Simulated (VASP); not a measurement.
# ZrPbO3 (R-3m) in VASP: notebook

Runs on ZrPbO3. Level: PBEsol. Tasks: single point.

Everything below comes from runs of VASP 6.6.1. Logs are shortened: lines on timing, memory, paths and dates and some standing lists are left out, and cuts for length are marked.

**1. The cell of the first run**

Symmetry: R-3m, No. 166, trigonal system. Conventional cell: a = 7.057 Å, b = 7.057 Å, c = 5.186 Å, α = 90.00°, β = 90.00°, γ = 120.00°. Within 2.9 Å of Zr (site symmetry -3m) lie 6 O at 2.21 Å and 2 Pb at 2.59 Å. Within 3.6 Å of Pb (site symmetry -3m) lie 2 Zr at 2.59 Å and 12 O at 2.67 to 3.53 Å. O (site symmetry 2/m) has 2 Zr at 2.21 Å and 2 Pb at 2.67 Å and 4 O at 2.67 Å within 2.9 Å.

**2. Single point, PBEsol**

The input, INCAR:

```
PREC = Accurate
ENCUT = 520
EDIFF = 1E-6
ISMEAR = 0
SIGMA = 0.05
LREAL = False
LASPH = True
NELM = 100
ALGO = Normal
ISIF = 2
LWAVE = False
LCHARG = True
GGA = PS
LELF = True
LVHAR = True
NBANDS = 30
```

The input, KPOINTS:

```
Automatic mesh
0
Gamma
  8 8 8
```

The input, POSCAR:

```
ZrPbO3
1.0
    4.3248762864     -0.6653655825     -0.6653655825
   -0.6653655825      4.3248762864     -0.6653655825
   -0.6653655825     -0.6653655825      4.3248762864
Zr Pb O
1 1 3
Direct
    0.0000000000      0.0000000000      0.0000000000
    0.5000000000      0.5000000000      0.5000000000
    0.5000000000      0.0000000000      0.0000000000
    0.0000000000      0.0000000000      0.5000000000
    0.0000000000      0.5000000000      0.0000000000
```

Potentials or basis: VASP PAW PBE potentials, release 64 (Zr_sv, Pb_d, O).

Launch:

```bash
cat potpaw_PBE.64/Zr_sv/POTCAR potpaw_PBE.64/Pb_d/POTCAR potpaw_PBE.64/O/POTCAR > POTCAR
mpirun -np 1 vasp_std > vasp.out
```

OUTCAR:

```text
PREC = Accurate
   ENCUT = 520
   EDIFF = 1E-6
   ISMEAR = 0
   LREAL = False
   LASPH = True
   NELM = 100
   ISIF = 2
   GGA = PS

 ion  position               nearest neighbor table
   1  0.000  0.000  0.000-   3 2.21   4 2.21   5 2.21   4 2.21   5 2.21   3 2.21   2 2.59   2 2.59

   2  0.500  0.500  0.500-   1 2.59   1 2.59   4 2.67   5 2.67   3 2.67   5 2.67   4 2.67   3 2.67

   3  0.500  0.000  0.000-   1 2.21   1 2.21   2 2.67   2 2.67
   4  0.000  0.000  0.500-   1 2.21   1 2.21   2 2.67   2 2.67
   5  0.000  0.500  0.000-   1 2.21   1 2.21   2 2.67   2 2.67

  LATTYP: Found a trigonal (rhomboedric) cell.
 ALAT       =     4.4260566659
 COS(alpha) =    -0.2711864407

  Lattice vectors:

 A1 = (   4.3248762864,  -0.6653655825,  -0.6653655825)
 A2 = (  -0.6653655825,   4.3248762864,  -0.6653655825)
 A3 = (  -0.6653655825,  -0.6653655825,   4.3248762864)

Analysis of symmetry for initial positions (statically):
=====================================================================
 Subroutine PRICEL returns:
 Original cell was already a primitive cell.

 Routine SETGRP: Setting up the symmetry group for a
 trigonal (rhombohedral) supercell.

 Subroutine GETGRP returns: Found 12 space group operations
 (whereof 12 operations were pure point group operations)
 out of a pool of 12 trial point group operations.

The static configuration has the point symmetry D_3d.

Analysis of symmetry for dynamics (positions and initial velocities):
=====================================================================
 Subroutine PRICEL returns:
 Original cell was already a primitive cell.

 Routine SETGRP: Setting up the symmetry group for a
 trigonal (rhombohedral) supercell.

 Subroutine GETGRP returns: Found 12 space group operations
 (whereof 12 operations were pure point group operations)
 out of a pool of 12 trial point group operations.

The dynamic configuration has the point symmetry D_3d.

 Subroutine INISYM returns: Found 12 space group operations
 (whereof 12 operations are pure point group operations),
 and found     1 'primitive' translations

----------------------------------------------------------------------------------------

                                     Primitive cell

  volume of cell :      74.5617

  direct lattice vectors                    reciprocal lattice vectors
     4.324876286 -0.665365582 -0.665365582     0.244922442  0.044531353  0.044531353
    -0.665365582  4.324876286 -0.665365582     0.044531353  0.244922442  0.044531353
    -0.665365582 -0.665365582  4.324876286     0.044531353  0.044531353  0.244922442

  length of vectors
     4.426056666  4.426056666  4.426056666     0.252889472  0.252889472  0.252889472

  position of ions in fractional coordinates (direct lattice)
     0.000000000  0.000000000  0.000000000
     0.500000000  0.500000000  0.500000000
     0.500000000  1.000000000  0.000000000
     0.000000000  0.000000000  0.500000000
     1.000000000  0.500000000  0.000000000

  ion indices of the primitive-cell ions
   primitive index   ion index
                 1           1
                 2           2
                 3           3
                 4           4
                 5           5

----------------------------------------------------------------------------------------

 KPOINTS: Automatic mesh

Automatic generation of k-mesh.
 Grid dimensions read from file:
 generate k-points for:    8    8    8

 Generating k-lattice:

  Cartesian coordinates                     Fractional coordinates (reciprocal lattice)
     0.030615305  0.005566419  0.005566419     0.125000000 -0.000000000  0.000000000
     0.005566419  0.030615305  0.005566419    -0.000000000  0.125000000  0.000000000
     0.005566419  0.005566419  0.030615305     0.000000000  0.000000000  0.125000000

  Length of vectors
     0.031611184  0.031611184  0.031611184

  Shift w.r.t. Gamma in fractional coordinates (k-lattice)
     0.000000000  0.000000000  0.000000000

 Subroutine IBZKPT returns following result:
 ===========================================

[... 45 lines left out ...]

  energy without entropy =      -35.77193218  energy(sigma->0) =      -35.77436025

 E-fermi :   5.4781     XC(G=0): -10.9712

 val. band max:        5.4756380278   @ k =   0.5000   0.5000   0.1250
 cond. band min:       5.4840730889   @ k =   0.5000   0.5000  -0.0000
 fundamental gap:      0.0084350611
 Fermi energy:         5.4781416707

 k-point     1 :       0.0000    0.0000    0.0000
  band No.  band energies     occupation
      1     -42.9318      2.00000
      2     -21.5282      2.00000
      3     -20.8604      2.00000
      4     -20.8604      2.00000
      5     -11.9335      2.00000
      6     -11.8340      2.00000
[... 22 lines left out ...]
     29      11.2966      0.00000
     30      11.2966      0.00000

 k-point     2 :       0.1250    0.0000    0.0000
  band No.  band energies     occupation
      1     -42.9311      2.00000
      2     -21.5505      2.00000
      3     -20.8763      2.00000
      4     -20.8610      2.00000
      5     -11.8572      2.00000
      6     -11.7979      2.00000
[... 22 lines left out ...]
     29      11.1655      0.00000
     30      11.6793      0.00000

 k-point     3 :       0.2500    0.0000    0.0000
  band No.  band energies     occupation
      1     -42.9295      2.00000
      2     -21.6041      2.00000
      3     -20.9137      2.00000
      4     -20.8623      2.00000
      5     -11.7320      2.00000
      6     -11.6781      2.00000
[... 22 lines left out ...]
     29      11.4686      0.00000
     30      12.9810      0.00000

 k-point     4 :       0.3750   -0.0000    0.0000
  band No.  band energies     occupation
      1     -42.9278      2.00000
      2     -21.6571      2.00000
      3     -20.9496      2.00000
      4     -20.8635      2.00000
      5     -11.6364      2.00000
      6     -11.5274      2.00000
[... 616 lines left out ...]
     29      11.2650      0.00000
     30      12.6868      0.00000

 k-point    23 :       0.2500    0.1250    0.1250
  band No.  band energies     occupation
      1     -42.9273      2.00000
      2     -21.6741      2.00000
      3     -20.9238      2.00000
      4     -20.8876      2.00000
      5     -11.5551      2.00000
      6     -11.5037      2.00000
[... 22 lines left out ...]
     29      11.8861      0.00000
     30      13.4716      0.00000

 k-point    24 :       0.3750    0.1250    0.1250
  band No.  band energies     occupation
      1     -42.9273      2.00000
      2     -21.6610      2.00000
      3     -20.9573      2.00000
      4     -20.8857      2.00000
      5     -11.5763      2.00000
      6     -11.4986      2.00000
[... 22 lines left out ...]
     29      12.2699      0.00000
     30      14.1864      0.00000

 [... further k-points ...]

------------------------ aborting loop because EDIFF is reached ----------------------------------------

  FORCE on cell =-STRESS in cart. coord.  units (eV):
  Direction    XX          YY          ZZ          XY          YZ          ZX
  --------------------------------------------------------------------------------------
  -------------------------------------------------------------------------------------
  Total       -1.1937838     -1.1937838     -1.1937838     11.1078000     11.1078000     11.1078000
  in kB      -25.6519398    -25.6519398    -25.6519398    238.6836097    238.6836097    238.6836097
  external PRESSURE =     -25.6519398 kB  Pullay stress =       0.0000000 kB

 VOLUME and BASIS-vectors are now :
 -----------------------------------------------------------------------------
  energy-cutoff  :      520.00
  volume of cell :       74.56
      direct lattice vectors                 reciprocal lattice vectors
     4.324876286 -0.665365582 -0.665365582     0.244922442  0.044531353  0.044531353
    -0.665365582  4.324876286 -0.665365582     0.044531353  0.244922442  0.044531353
    -0.665365582 -0.665365582  4.324876286     0.044531353  0.044531353  0.244922442

 POSITION                                       TOTAL-FORCE (eV/Angst)
 -----------------------------------------------------------------------------------
      0.00000      0.00000      0.00000         0.000000      0.000000     -0.000000
      1.49707      1.49707      1.49707         0.000000     -0.000000     -0.000000
      2.16244     -0.33268     -0.33268        -0.000000      0.000000      0.000000
     -0.33268     -0.33268      2.16244        -0.000000      0.000000      0.000000
     -0.33268      2.16244     -0.33268         0.000000     -0.000000     -0.000000
 -----------------------------------------------------------------------------------
    total drift:                               -0.000000      0.000000     -0.000000

  FREE ENERGIE OF THE ION-ELECTRON SYSTEM (eV)
  ---------------------------------------------------
  free  energy   TOTEN  =       -35.7767883169 eV

  energy  without entropy=      -35.7719321826  energy(sigma->0) =      -35.77436025
```

It took 2.2 min on 1 thread of AMD EPYC 9R14 (Zen 4), shared host; peak memory 0.25 GiB.

What came out:

* Free energy: -35.7768 eV
* Pressure: -2.6 GPa
* Band gap on the k mesh: zero (bands 22 and 23 overlap by 0.54 eV)

Caveat: the PAW data sets were made with another functional, which shifts forces and pressure a little; spin-orbit coupling is left out, which moves the levels of the heavy elements.

**3. Single point, PBEsol**

The input, INCAR:

```
PREC = Accurate
ENCUT = 520
EDIFF = 1E-7
ISMEAR = 0
SIGMA = 0.05
LREAL = F
LASPH = T
NELM = 60
ALGO = Normal
ISIF = 2
LWAVE = F
LCHARG = F
GGA = PS
NBANDS = 30
```

The input, KPOINTS:

```
regular mesh
0
Gamma
  8 8 8
```

POSCAR, as its differences from that of step 2:

```diff
@@ -2,5 +2,5 @@
 1.0
-    4.3248762864     -0.6653655825     -0.6653655825
-   -0.6653655825      4.3248762864     -0.6653655825
-   -0.6653655825     -0.6653655825      4.3248762864
+    4.3494683476      0.8228723901      0.8228723901
+    0.8228723901      4.3494683476      0.8228723901
+    0.8228723901      0.8228723901      4.3494683476
 Zr Pb O
```

Potentials or basis: VASP PAW PBE potentials, release 64 (Zr_sv, Pb_d, O).

Launch:

```bash
cat potpaw_PBE.64/Zr_sv/POTCAR potpaw_PBE.64/Pb_d/POTCAR potpaw_PBE.64/O/POTCAR > POTCAR
mpirun -np 1 vasp_std > vasp.out
```

Run time: 2.1 min. Hardware: 1 thread of AMD EPYC 9R14 (Zen 4), shared host; peak memory 0.26 GiB.

It converged, with:

```yaml
Free_energy: -35.6930 eV
Pressure: -5.3 GPa
Band_gap_on_the_k_mesh: zero (bands 22 and 23 overlap by 0.28 eV)
```

Stress tensor (GPa, compression positive):
```
 -5.29 -19.33 -19.33
-19.33  -5.29 -19.33
-19.33 -19.33  -5.29
```

Levels at points of the mesh, in eV from the Fermi level:
```
           k point  band 20  band 21  band 22  band 23  band 24  band 25
(0.00, 0.00, 0.00)    -0.98     0.11     0.11     0.90     0.90     1.89
(0.50, 0.00, 0.00)    -1.87    -0.96    -0.17     0.03     1.57     2.29
(0.50, 0.50, 0.00)    -1.99    -0.47     0.03     1.27     2.27     2.52
(0.50, 0.50, 0.50)    -0.89     0.12     0.12     1.52     2.77     2.77
```

Caveat: the cell stands under tension; the PAW data sets were made with another functional, which shifts forces and pressure a little; spin-orbit coupling is left out, which moves the levels of the heavy elements.

**4. Single point, PBEsol**

The input, INCAR:

```
ALGO = Normal
EDIFF = 1E-6
ENCUT = 520
GGA = PS
ISIF = 2
ISMEAR = 0
LASPH = T
LCHARG = F
LREAL = F
LWAVE = F
NBANDS = 30
NELM = 80
PREC = Accurate
SIGMA = 0.05
```

The input, KPOINTS:

```
k-points
0
Gamma
  8 8 8
```

POSCAR, as its differences from that of step 3:

```diff
@@ -2,5 +2,5 @@
 1.0
-    4.3494683476      0.8228723901      0.8228723901
-    0.8228723901      4.3494683476      0.8228723901
-    0.8228723901      0.8228723901      4.3494683476
+    4.2664379381      0.5129734764      0.5129734764
+    0.5129734764      4.2664379381      0.5129734764
+    0.5129734764      0.5129734764      4.2664379381
 Zr Pb O
```

Launch:

```bash
cat potpaw_PBE.64/Zr_sv/POTCAR potpaw_PBE.64/Pb_d/POTCAR potpaw_PBE.64/O/POTCAR > POTCAR
mpirun -np 1 vasp_std > vasp.out
```

Run time: 68 s. Hardware: 1 thread of AMD EPYC 9R14 (Zen 4), shared host; peak memory 0.23 GiB.

It converged, with:

| Quantity | Value |
| --- | --- |
| Free energy | -38.7581 eV |
| Pressure | -7.0 GPa |
| Band gap on the k mesh | 0.12 eV (least direct gap 0.28 eV) |

Stress tensor (GPa, compression positive):
```
 -7.02 -14.50 -14.50
-14.50  -7.02 -14.50
-14.50 -14.50  -7.02
```

Levels at points of the mesh, in eV from the valence-band top:
| k point | band 20 | band 21 | band 22 | band 23 | band 24 | band 25 |
| --- | --- | --- | --- | --- | --- | --- |
| (0.00, 0.00, 0.00) | -0.90 | -0.13 | -0.13 | 1.84 | 1.84 | 2.90 |
| (0.50, 0.00, 0.00) | -1.66 | -0.37 | -0.16 | 0.12 | 2.31 | 3.54 |
| (0.50, 0.50, 0.00) | -1.58 | -1.15 | -0.07 | 2.20 | 3.57 | 3.85 |
| (0.50, 0.50, 0.50) | -0.65 | 0.00 | 0.00 | 3.08 | 4.55 | 4.55 |

Caveat: the cell stands under tension; the PAW data sets were made with another functional, which shifts forces and pressure a little; spin-orbit coupling is left out, which moves the levels of the heavy elements.

**5. Single point, PBEsol**

The input, INCAR:

```
SYSTEM = ZrPbO3
ALGO = Normal ; EDIFF = 1E-6
ENCUT = 520 ; GGA = PS
ISIF = 2 ; ISMEAR = 0
LASPH = .TRUE. ; LCHARG = .FALSE.
LREAL = .FALSE. ; LWAVE = .FALSE.
NBANDS = 30 ; NELM = 60
PREC = Accurate ; SIGMA = 0.05
```

The input, KPOINTS:

```
k-points
0
G
  8 8 8
  0 0 0
```

POSCAR, as its differences from that of step 4:

```diff
@@ -2,5 +2,5 @@
 1.0
-    4.2664379381      0.5129734764      0.5129734764
-    0.5129734764      4.2664379381      0.5129734764
-    0.5129734764      0.5129734764      4.2664379381
+    4.2210708573     -0.2221616241     -0.2221616241
+   -0.2221616241      4.2210708573     -0.2221616241
+   -0.2221616241     -0.2221616241      4.2210708573
 Zr Pb O
```

Launch:

```bash
cat potpaw_PBE.64/Zr_sv/POTCAR potpaw_PBE.64/Pb_d/POTCAR potpaw_PBE.64/O/POTCAR > POTCAR
mpirun -np 1 vasp_std > vasp.out
```

It took 70 s on 1 thread of AMD EPYC 9R14 (Zen 4), shared host; peak memory 0.24 GiB.

Results (log left out):

```yaml
Free_energy: -40.5031 eV
Pressure: -7.3 GPa
Band_gap_on_the_k_mesh: 1.43 eV (least direct gap 1.67 eV)
```

Stress tensor (GPa, compression positive):
```
-7.32  6.86  6.86
 6.86 -7.32  6.86
 6.86  6.86 -7.32
```

Levels at points of the mesh, in eV from the valence-band top:
```
           k point  band 20  band 21  band 22  band 23  band 24  band 25
(0.00, 0.00, 0.00)    -0.43    -0.43    -0.43     3.13     3.24     3.24
(0.50, 0.00, 0.00)    -0.91    -0.44    -0.24     1.43     3.51     4.47
(0.50, 0.50, 0.00)    -1.34    -1.12    -0.09     3.63     3.81     4.34
(0.50, 0.50, 0.50)    -0.21    -0.21     0.00     4.88     4.88     5.37
```

Caveat: the cell stands under tension; the PAW data sets were made with another functional, which shifts forces and pressure a little; spin-orbit coupling is left out, which moves the levels of the heavy elements.

**6. Single point, PBEsol**

The input, INCAR:

```
SYSTEM = ZrPbO3
ALGO     = Normal         ! electronic algorithm
EDIFF    = 1E-6           ! SCF threshold, eV
ENCUT    = 520            ! plane-wave cutoff, eV
GGA      = PS             ! functional
ISIF     = 2              ! what is computed and relaxed
ISMEAR   = 0              ! smearing method
LASPH    = .TRUE.         ! aspherical terms in the spheres
LCHARG   = .FALSE.        ! write CHGCAR
LREAL    = .FALSE.        ! projectors in reciprocal space
LWAVE    = .FALSE.        ! write WAVECAR
NBANDS   = 30             ! bands
NELM     = 80             ! most SCF steps
PREC     = Accurate       ! precision mode
SIGMA    = 0.05           ! smearing width, eV
```

KPOINTS is that of step 5.

POSCAR, as its differences from that of step 5:

```diff
@@ -2,5 +2,5 @@
 1.0
-    4.2210708573     -0.2221616241     -0.2221616241
-   -0.2221616241      4.2210708573     -0.2221616241
-   -0.2221616241     -0.2221616241      4.2210708573
+    4.2248081026      0.2640505064      0.2640505064
+    0.2640505064      4.2248081026      0.2640505064
+    0.2640505064      0.2640505064      4.2248081026
 Zr Pb O
```

Potentials or basis: VASP PAW PBE potentials, release 64 (Zr_sv, Pb_d, O).

Launch:

```bash
cat potpaw_PBE.64/Zr_sv/POTCAR potpaw_PBE.64/Pb_d/POTCAR potpaw_PBE.64/O/POTCAR > POTCAR
mpirun -np 1 vasp_std > vasp.out
```

It took 68 s on 1 thread of AMD EPYC 9R14 (Zen 4), shared host; peak memory 0.24 GiB.

The run converged. Its results:

| Item | Value |
| --- | --- |
| Free energy | -40.3899 eV |
| Pressure | -7.3 GPa |
| Band gap on the k mesh | 1.43 eV (least direct gap 1.67 eV) |

Stress tensor (GPa, compression positive):
```
-7.32 -7.41 -7.41
-7.41 -7.32 -7.41
-7.41 -7.41 -7.32
```

Levels at points of the mesh, in eV from the valence-band top:
```csv
k point,band 18,band 19,band 20,band 21,band 22,band 23,band 24,band 25,band 26,band 27
"(0.00, 0.00, 0.00)",-1.35,-0.98,-0.80,-0.28,-0.28,2.92,2.92,3.55,4.89,6.48
"(0.50, 0.00, 0.00)",-1.61,-1.36,-1.03,-0.28,-0.24,1.43,3.19,4.61,4.74,5.90
"(0.50, 0.50, 0.00)",-2.32,-1.99,-1.41,-1.13,-0.04,3.36,3.98,4.51,4.86,5.14
"(0.50, 0.50, 0.50)",-3.94,-3.92,-0.30,0.00,0.00,4.29,5.84,5.84,6.14,6.14
```

Caveat: the cell stands under tension; the PAW data sets were made with another functional, which shifts forces and pressure a little; spin-orbit coupling is left out, which moves the levels of the heavy elements.

**7. Overview**

| cell | gap on the mesh (eV) | pressure (GPa) |
| --- | --- | --- |
| a = 4.426 Å, angles 105.7°, 5 atoms | none | -2.6 |
| a = 4.502 Å, angles 67.3°, 5 atoms | none | -5.3 |
| a = 4.328 Å, angles 75.7°, 5 atoms | 0.12 | -7.0 |
| a = 4.233 Å, angles 95.9°, 5 atoms | 1.43 | -7.3 |
| a = 4.241 Å, angles 82.7°, 5 atoms | 1.43 | -7.3 |

Alike in all rows: task single point; level PBEsol; potentials or basis VASP PAW PBE potentials, release 64 (Zr_sv, Pb_d, O); no spin polarisation; k mesh 8 × 8 × 8; cutoff (eV) 520; smearing gaussian 0.05 eV.

Caveats: the PAW data sets were made with another functional, which shifts forces and pressure a little; spin-orbit coupling is left out, which moves the levels of the heavy elements; the cell stands under tension (at least some runs).

Absolute energies hang on the potentials; compare differences alone.
